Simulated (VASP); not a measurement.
# YCu in VASP: further runs

The runs below take YCu through electric field gradients, with r2SCAN.

All numbers are computed with VASP 6.6.1; they aren't measurements. Logs are shortened: lines on timing, memory, paths and dates and some standing lists are left out, and cuts for length are marked.

### Step 1. The cell of the first run

It takes space group P4/mmm (No. 123, tetragonal). The conventional cell has a = 3.510 Å, b = 3.510 Å, c = 3.458 Å, α = 90.00°, β = 90.00°, γ = 90.00°. Within 4.0 Å of Y (site symmetry 4/mmm) lie 8 Cu at 3.02 Å and 6 Y at 3.46 to 3.51 Å. Cu (site symmetry 4/mmm) has 8 Y at 3.02 Å and 6 Cu at 3.46 to 3.51 Å within 4.0 Å.

### Step 2. Electric field gradients, r2SCAN (x and y stretched by +1.5 %, z held)

POSCAR reads:

```
YCu
1.0
    3.5099871208      0.0000000000      0.0000000000
    0.0000000000      3.5099871208      0.0000000000
    0.0000000000      0.0000000000      3.4581153900
Y Cu
1 1
Direct
    0.0000000000      0.0000000000      0.0000000000
    0.5000000000      0.5000000000      0.5000000000
```

INCAR.step1 reads:

```
SYSTEM = YCu
  PREC = Accurate
  ENCUT = 520
  ISMEAR = -1
  SIGMA = 0.03
  LREAL = .FALSE.
  LASPH = .TRUE.
  NELM = 100
  NBANDS = 18
  GGA = PE
  ALGO = Normal
  EDIFF = 1E-4
  LWAVE = .TRUE.
  LCHARG = .FALSE.
```

INCAR.step2 reads:

```
SYSTEM = YCu
  PREC = Accurate
  ENCUT = 520
  EDIFF = 1E-8
  ISMEAR = -1
  SIGMA = 0.03
  LREAL = .FALSE.
  LASPH = .TRUE.
  NELM = 100
  ALGO = Normal
  ISIF = 2
  LWAVE = .FALSE.
  LCHARG = .FALSE.
  METAGGA = R2SCAN
  LMIXTAU = .TRUE.
  LEFG = .TRUE.
  NBANDS = 18
  ISTART = 1
```

KPOINTS reads:

```
regular mesh
0
G
  11 11 11
  0 0 0
```

Potentials or basis: VASP PAW PBE potentials, release 64 (Y_sv, Cu).

Run with:

```sh
cat potpaw_PBE.64/Y_sv/POTCAR potpaw_PBE.64/Cu/POTCAR > POTCAR
cp INCAR.step1 INCAR
mpirun -np 1 vasp_std > vasp.out
cp INCAR.step2 INCAR
mpirun -np 1 vasp_std > vasp.out
```

OUTCAR:

```text
SYSTEM = YCu
   PREC = Accurate
   ENCUT = 520
   EDIFF = 1E-8
   ISMEAR = -1
   LREAL = .FALSE.
   LASPH = .TRUE.
   NELM = 100
   ISIF = 2
   METAGGA = R2SCAN
   ISTART = 1

 ion  position               nearest neighbor table
   1  0.000  0.000  0.000-   2 3.02   2 3.02   2 3.02   2 3.02   2 3.02   2 3.02   2 3.02   2 3.02

   2  0.500  0.500  0.500-   1 3.02   1 3.02   1 3.02   1 3.02   1 3.02   1 3.02   1 3.02   1 3.02

  LATTYP: Found a simple tetragonal cell.
 ALAT       =     3.5099871208
 C/A-ratio  =     0.9852216749

  Lattice vectors:

 A1 = (   3.5099871208,   0.0000000000,   0.0000000000)
 A2 = (   0.0000000000,   3.5099871208,   0.0000000000)
 A3 = (   0.0000000000,   0.0000000000,   3.4581153900)

Analysis of symmetry for initial positions (statically):
=====================================================================
 Subroutine PRICEL returns:
 Original cell was already a primitive cell.

 Routine SETGRP: Setting up the symmetry group for a
 simple tetragonal supercell.

 Subroutine GETGRP returns: Found 16 space group operations
 (whereof 16 operations were pure point group operations)
 out of a pool of 16 trial point group operations.

The static configuration has the point symmetry D_4h.

Analysis of symmetry for dynamics (positions and initial velocities):
=====================================================================
 Subroutine PRICEL returns:
 Original cell was already a primitive cell.

 Routine SETGRP: Setting up the symmetry group for a
 simple tetragonal supercell.

 Subroutine GETGRP returns: Found 16 space group operations
 (whereof 16 operations were pure point group operations)
 out of a pool of 16 trial point group operations.

The dynamic configuration has the point symmetry D_4h.

 Subroutine INISYM returns: Found 16 space group operations
 (whereof 16 operations are pure point group operations),
 and found     1 'primitive' translations

----------------------------------------------------------------------------------------

[... 118 lines left out ...]
   LHFCALC =     F    Hartree Fock is set to
   AEXX    =    0.0000 exact exchange contribution
   IVDW    =     0    specifies the selected vdW correction
   LEPSILON=     F    determine dielectric tensor
   LRPA    =     F    only Hartree local field effects (RPA)
 non-spin polarized calculation
  energy-cutoff  :      520.00
  volume of cell :       42.60
 maximum number of plane-waves:      1173
 NGX is ok and might be reduce to    28
   NGX = 13   NGY = 13   NGZ = 13

 number of electron      22.0000017 magnetization

 Free energy of the ion-electron system (eV)
  ---------------------------------------------------
  ext. energy  EPLUGINS =         0.00000000
  ---------------------------------------------------
  free energy    TOTEN  =       -31.57632417 eV

  energy without entropy =      -31.57119939  energy(sigma->0) =      -31.57376178

 E-fermi :   4.5893     XC(G=0): -11.3365

 val. band max:        4.5876141554   @ k =   0.4545   0.0909   0.4545
 cond. band min:       4.5902828963   @ k =   0.3636   0.1818   0.3636
 fundamental gap:      0.0026687409
 Fermi energy:         4.5893017395

 k-point     1 :       0.0000    0.0000    0.0000
  band No.  band energies     occupation
      1     -39.7387      2.00000
      2     -18.8972      2.00000
      3     -18.8972      2.00000
      4     -18.8808      2.00000
      5      -2.1592      2.00000
      6       0.9007      2.00000
[... 481 lines left out ...]
      5      -1.4976      2.00000
      6       1.0341      2.00000
[... 10 lines left out ...]
     17      12.2663      0.00000
     18      12.8907      0.00000

 [... further k-points ...]
[... 5 lines left out ...]
  --------------------------------------------------------------------------------------
  -------------------------------------------------------------------------------------
  Total       -0.5217358     -0.5217358     -0.3776199      0.0000000      0.0000000      0.0000000
  in kB      -19.6205300    -19.6205300    -14.2008676      0.0000000      0.0000000      0.0000000
  external PRESSURE =     -17.8139758 kB  Pullay stress =       0.0000000 kB

 VOLUME and BASIS-vectors are now :
 -----------------------------------------------------------------------------
  energy-cutoff  :      520.00
  volume of cell :       42.60
      direct lattice vectors                 reciprocal lattice vectors
     3.509987121  0.000000000  0.000000000     0.284901330  0.000000000  0.000000000
     0.000000000  3.509987121  0.000000000     0.000000000  0.284901330  0.000000000
     0.000000000  0.000000000  3.458115390     0.000000000  0.000000000  0.289174850

 POSITION                                       TOTAL-FORCE (eV/Angst)
 -----------------------------------------------------------------------------------
      0.00000      0.00000      0.00000         0.000000      0.000000      0.000000
      1.75499      1.75499      1.72906         0.000000      0.000000      0.000000
 -----------------------------------------------------------------------------------
    total drift:                                0.000000      0.000000      0.000000

  FREE ENERGIE OF THE ION-ELECTRON SYSTEM (eV)
  ---------------------------------------------------
  free  energy   TOTEN  =       -31.5763241693 eV

  energy  without entropy=      -31.5711993876  energy(sigma->0) =      -31.57376178

 Electric field gradients (V/A^2)
---------------------------------------------------------------------
 ion       V_xx      V_yy      V_zz      V_xy      V_xz      V_yz
---------------------------------------------------------------------
   1      -3.868    -3.868     7.737     0.000    -0.000    -0.000
   2      -0.830    -0.830     1.659    -0.000    -0.000     0.000
---------------------------------------------------------------------

 Electric field gradients after diagonalization (V/A^2)
 (convention: |V_zz| > |V_xx| > |V_yy|)
----------------------------------------------------------------------
 ion       V_xx      V_yy      V_zz     asymmetry (V_yy - V_xx)/ V_zz
----------------------------------------------------------------------
   1      -3.868    -3.868     7.737       0.000
   2      -0.830    -0.830     1.659       0.000
----------------------------------------------------------------------

           NMR quadrupolar parameters

 Cq : quadrupolar parameter    Cq=e*Q*V_zz/h
 eta: asymmetry parameters     (V_yy - V_xx)/ V_zz
 Q  : nuclear electric quadrupole moment in mb (millibarn)
----------------------------------------------------------------------
 ion       Cq(MHz)       eta       Q (mb)
----------------------------------------------------------------------
   1       0.019       0.000       1.000
   2       0.004       0.000       1.000
----------------------------------------------------------------------
```

OUTCAR.step1:

```text
SYSTEM = YCu
   PREC = Accurate
   ENCUT = 520
   ISMEAR = -1
   LREAL = .FALSE.
   LASPH = .TRUE.
[... 727 lines left out ...]
      0.00000      0.00000      0.00000         0.000000      0.000000      0.000000
      1.75499      1.75499      1.72906         0.000000      0.000000      0.000000
 -----------------------------------------------------------------------------------
    total drift:                                0.000000      0.000000      0.000000

  FREE ENERGIE OF THE ION-ELECTRON SYSTEM (eV)
  ---------------------------------------------------
  free  energy   TOTEN  =       -10.6602544775 eV

  energy  without entropy=      -10.6548491730  energy(sigma->0) =      -10.65755183
```

It took 3.1 min on 1 thread of Intel Xeon 6975P-C (Granite Rapids), shared host; peak memory 0.26 GiB.

What came out:

```yaml
Free_energy: -31.5763 eV
Pressure: -1.8 GPa
Band_gap_on_the_k_mesh: zero (bands 11 and 12 overlap by 2.25 eV)
Largest_electric_field_gradient_by_atom: Y +7.7; Cu +1.7 V/Å²
```

Electric field gradients, principal values (V/Å²):
```csv
atom,least,middle,greatest (by size)
1 Y,-3.868,-3.868,7.737
2 Cu,-0.830,-0.830,1.659
```

Caveat: the cell differs from its parent crystal (x and y stretched by +1.5 %, z held); without QUAD_EFG the Cq values of the log hold for a quadrupole moment of 1 mb, not for the nuclei; the PAW data sets were made with another functional, which shifts forces and pressure a little.

### Step 3. Electric field gradients, r2SCAN (xy shear strain of -3 %)

POSCAR reads:

```
YCu
1.0
    3.4581153900     -0.0518717308      0.0000000000
   -0.0518717308      3.4581153900      0.0000000000
    0.0000000000      0.0000000000      3.4581153900
Y Cu
1 1
Direct
    0.0000000000      0.0000000000      0.0000000000
    0.5000000000      0.5000000000      0.5000000000
```

INCAR.step1 reads:

```
PREC = Accurate
ENCUT = 520
ISMEAR = -1
SIGMA = 0.03
LREAL = F
LASPH = T
NELM = 100
NBANDS = 18
GGA = PE
ALGO = Normal
EDIFF = 1E-4
LWAVE = T
LCHARG = F
```

INCAR.step2 reads:

```
PREC = Accurate
ENCUT = 520
EDIFF = 1E-8
ISMEAR = -1
SIGMA = 0.03
LREAL = F
LASPH = T
NELM = 100
ALGO = Normal
ISIF = 2
LWAVE = F
LCHARG = F
METAGGA = R2SCAN
LMIXTAU = T
LEFG = T
NBANDS = 18
ISTART = 1
```

KPOINTS reads:

```
regular mesh
0
Gamma
  11 11 11
```

Potentials or basis: VASP PAW PBE potentials, release 64 (Y_sv, Cu).

Run with:

```sh
cat potpaw_PBE.64/Y_sv/POTCAR potpaw_PBE.64/Cu/POTCAR > POTCAR
cp INCAR.step1 INCAR
mpirun -np 1 vasp_std > vasp.out
cp INCAR.step2 INCAR
mpirun -np 1 vasp_std > vasp.out
```

OUTCAR:

```text
PREC = Accurate
   ENCUT = 520
   EDIFF = 1E-8
   ISMEAR = -1
   LREAL = F
   LASPH = T
   NELM = 100
   ISIF = 2
   METAGGA = R2SCAN
   ISTART = 1

 ion  position               nearest neighbor table
   1  0.000  0.000  0.000-   2 2.96   2 2.96   2 2.96   2 2.96   2 3.02   2 3.02   2 3.02   2 3.02

   2  0.500  0.500  0.500-   1 2.96   1 2.96   1 2.96   1 2.96   1 3.02   1 3.02   1 3.02   1 3.02

  LATTYP: Found a base centered orthorhombic cell.
 ALAT       =     4.8171559796
 B/A-ratio  =     1.0304568528
 C/A-ratio  =     0.7178749047

  Lattice vectors:

 A1 = (   3.4581153900,  -0.0518717308,   0.0000000000)
 A2 = (  -0.0518717308,   3.4581153900,   0.0000000000)
 A3 = (   0.0000000000,   0.0000000000,   3.4581153900)

Analysis of symmetry for initial positions (statically):
=====================================================================
 Subroutine PRICEL returns:
 Original cell was already a primitive cell.

 Routine SETGRP: Setting up the symmetry group for a
 base centered orthorhombic supercell.

 Subroutine GETGRP returns: Found  8 space group operations
 (whereof  8 operations were pure point group operations)
 out of a pool of  8 trial point group operations.

The static configuration has the point symmetry D_2h.

Analysis of symmetry for dynamics (positions and initial velocities):
=====================================================================
 Subroutine PRICEL returns:
 Original cell was already a primitive cell.

 Routine SETGRP: Setting up the symmetry group for a
 base centered orthorhombic supercell.

 Subroutine GETGRP returns: Found  8 space group operations
 (whereof  8 operations were pure point group operations)
 out of a pool of  8 trial point group operations.

[... 152 lines left out ...]
 fundamental gap:      0.0036716748
 Fermi energy:         4.8097533146

 k-point     1 :       0.0000    0.0000    0.0000
  band No.  band energies     occupation
      1     -39.4414      2.00000
      2     -18.5948      2.00000
      3     -18.5888      2.00000
      4     -18.5817      2.00000
      5      -2.0471      2.00000
      6       1.0025      2.00000
[... 481 lines left out ...]
      5      -1.0289      2.00000
      6       1.1714      2.00000
[... 10 lines left out ...]
     17      12.4055      0.00000
     18      14.1243      0.00000

 [... further k-points ...]
[... 5 lines left out ...]
  --------------------------------------------------------------------------------------
  -------------------------------------------------------------------------------------
  Total        0.1066032      0.1066032      0.1115523      0.2837512      0.0000000      0.0000000
  in kB        4.1310461      4.1310461      4.3228311     10.9958170      0.0000000      0.0000000
  external PRESSURE =       4.1949744 kB  Pullay stress =       0.0000000 kB

 VOLUME and BASIS-vectors are now :
 -----------------------------------------------------------------------------
  energy-cutoff  :      520.00
  volume of cell :       41.34
      direct lattice vectors                 reciprocal lattice vectors
     3.458115390 -0.051871731  0.000000000     0.289239929  0.004338599  0.000000000
    -0.051871731  3.458115390  0.000000000     0.004338599  0.289239929  0.000000000
     0.000000000  0.000000000  3.458115390     0.000000000  0.000000000  0.289174850

 POSITION                                       TOTAL-FORCE (eV/Angst)
 -----------------------------------------------------------------------------------
      0.00000      0.00000      0.00000        -0.000000     -0.000000      0.000000
      1.70312      1.70312      1.72906         0.000000      0.000000      0.000000
 -----------------------------------------------------------------------------------
    total drift:                                0.000000      0.000000      0.000000

  FREE ENERGIE OF THE ION-ELECTRON SYSTEM (eV)
  ---------------------------------------------------
  free  energy   TOTEN  =       -31.5781284633 eV

  energy  without entropy=      -31.5731984381  energy(sigma->0) =      -31.57566345

 Electric field gradients (V/A^2)
---------------------------------------------------------------------
 ion       V_xx      V_yy      V_zz      V_xy      V_xz      V_yz
---------------------------------------------------------------------
   1      -0.121    -0.121     0.242    -1.454     0.000    -0.000
   2       0.059     0.059    -0.118     4.308     0.000     0.000
---------------------------------------------------------------------

 Electric field gradients after diagonalization (V/A^2)
 (convention: |V_zz| > |V_xx| > |V_yy|)
----------------------------------------------------------------------
 ion       V_xx      V_yy      V_zz     asymmetry (V_yy - V_xx)/ V_zz
----------------------------------------------------------------------
   1       1.333     0.242    -1.574       0.693
   2      -4.249    -0.118     4.367       0.946
----------------------------------------------------------------------

           NMR quadrupolar parameters

 Cq : quadrupolar parameter    Cq=e*Q*V_zz/h
 eta: asymmetry parameters     (V_yy - V_xx)/ V_zz
 Q  : nuclear electric quadrupole moment in mb (millibarn)
----------------------------------------------------------------------
 ion       Cq(MHz)       eta       Q (mb)
----------------------------------------------------------------------
   1      -0.004       0.693       1.000
   2       0.011       0.946       1.000
----------------------------------------------------------------------
```

OUTCAR.step1:

```text
PREC = Accurate
   ENCUT = 520
   ISMEAR = -1
   LREAL = F
   LASPH = T
   NELM = 100
[... 726 lines left out ...]
 -----------------------------------------------------------------------------------
      0.00000      0.00000      0.00000         0.000000      0.000000      0.000000
      1.70312      1.70312      1.72906        -0.000000      0.000000      0.000000
 -----------------------------------------------------------------------------------
    total drift:                                0.000000      0.000000      0.000000

  FREE ENERGIE OF THE ION-ELECTRON SYSTEM (eV)
  ---------------------------------------------------
  free  energy   TOTEN  =       -10.6533259998 eV

  energy  without entropy=      -10.6481140112  energy(sigma->0) =      -10.65072001
```

It took 5.3 min on 1 thread of Intel Xeon 6975P-C (Granite Rapids), shared host; peak memory 0.34 GiB.

Results:

```
Free energy                             : -31.5781 eV
Pressure                                : 0.4 GPa
Band gap on the k mesh                  : zero (bands 11 and 12 overlap by 2.38 eV)
Largest electric field gradient by atom : Y -1.6; Cu +4.4 V/Å²
```

Stress tensor (GPa, compression positive):
```
0.41 1.10 0.00
1.10 0.41 0.00
0.00 0.00 0.43
```

Electric field gradients, principal values (V/Å²):
```csv
atom,least,middle,greatest (by size)
1 Y,0.242,1.333,-1.574
2 Cu,-0.118,-4.249,4.367
```

Caveat: the cell differs from its parent crystal (xy shear strain of -3 %); without QUAD_EFG the Cq values of the log hold for a quadrupole moment of 1 mb, not for the nuclei; the PAW data sets were made with another functional, which shifts forces and pressure a little.
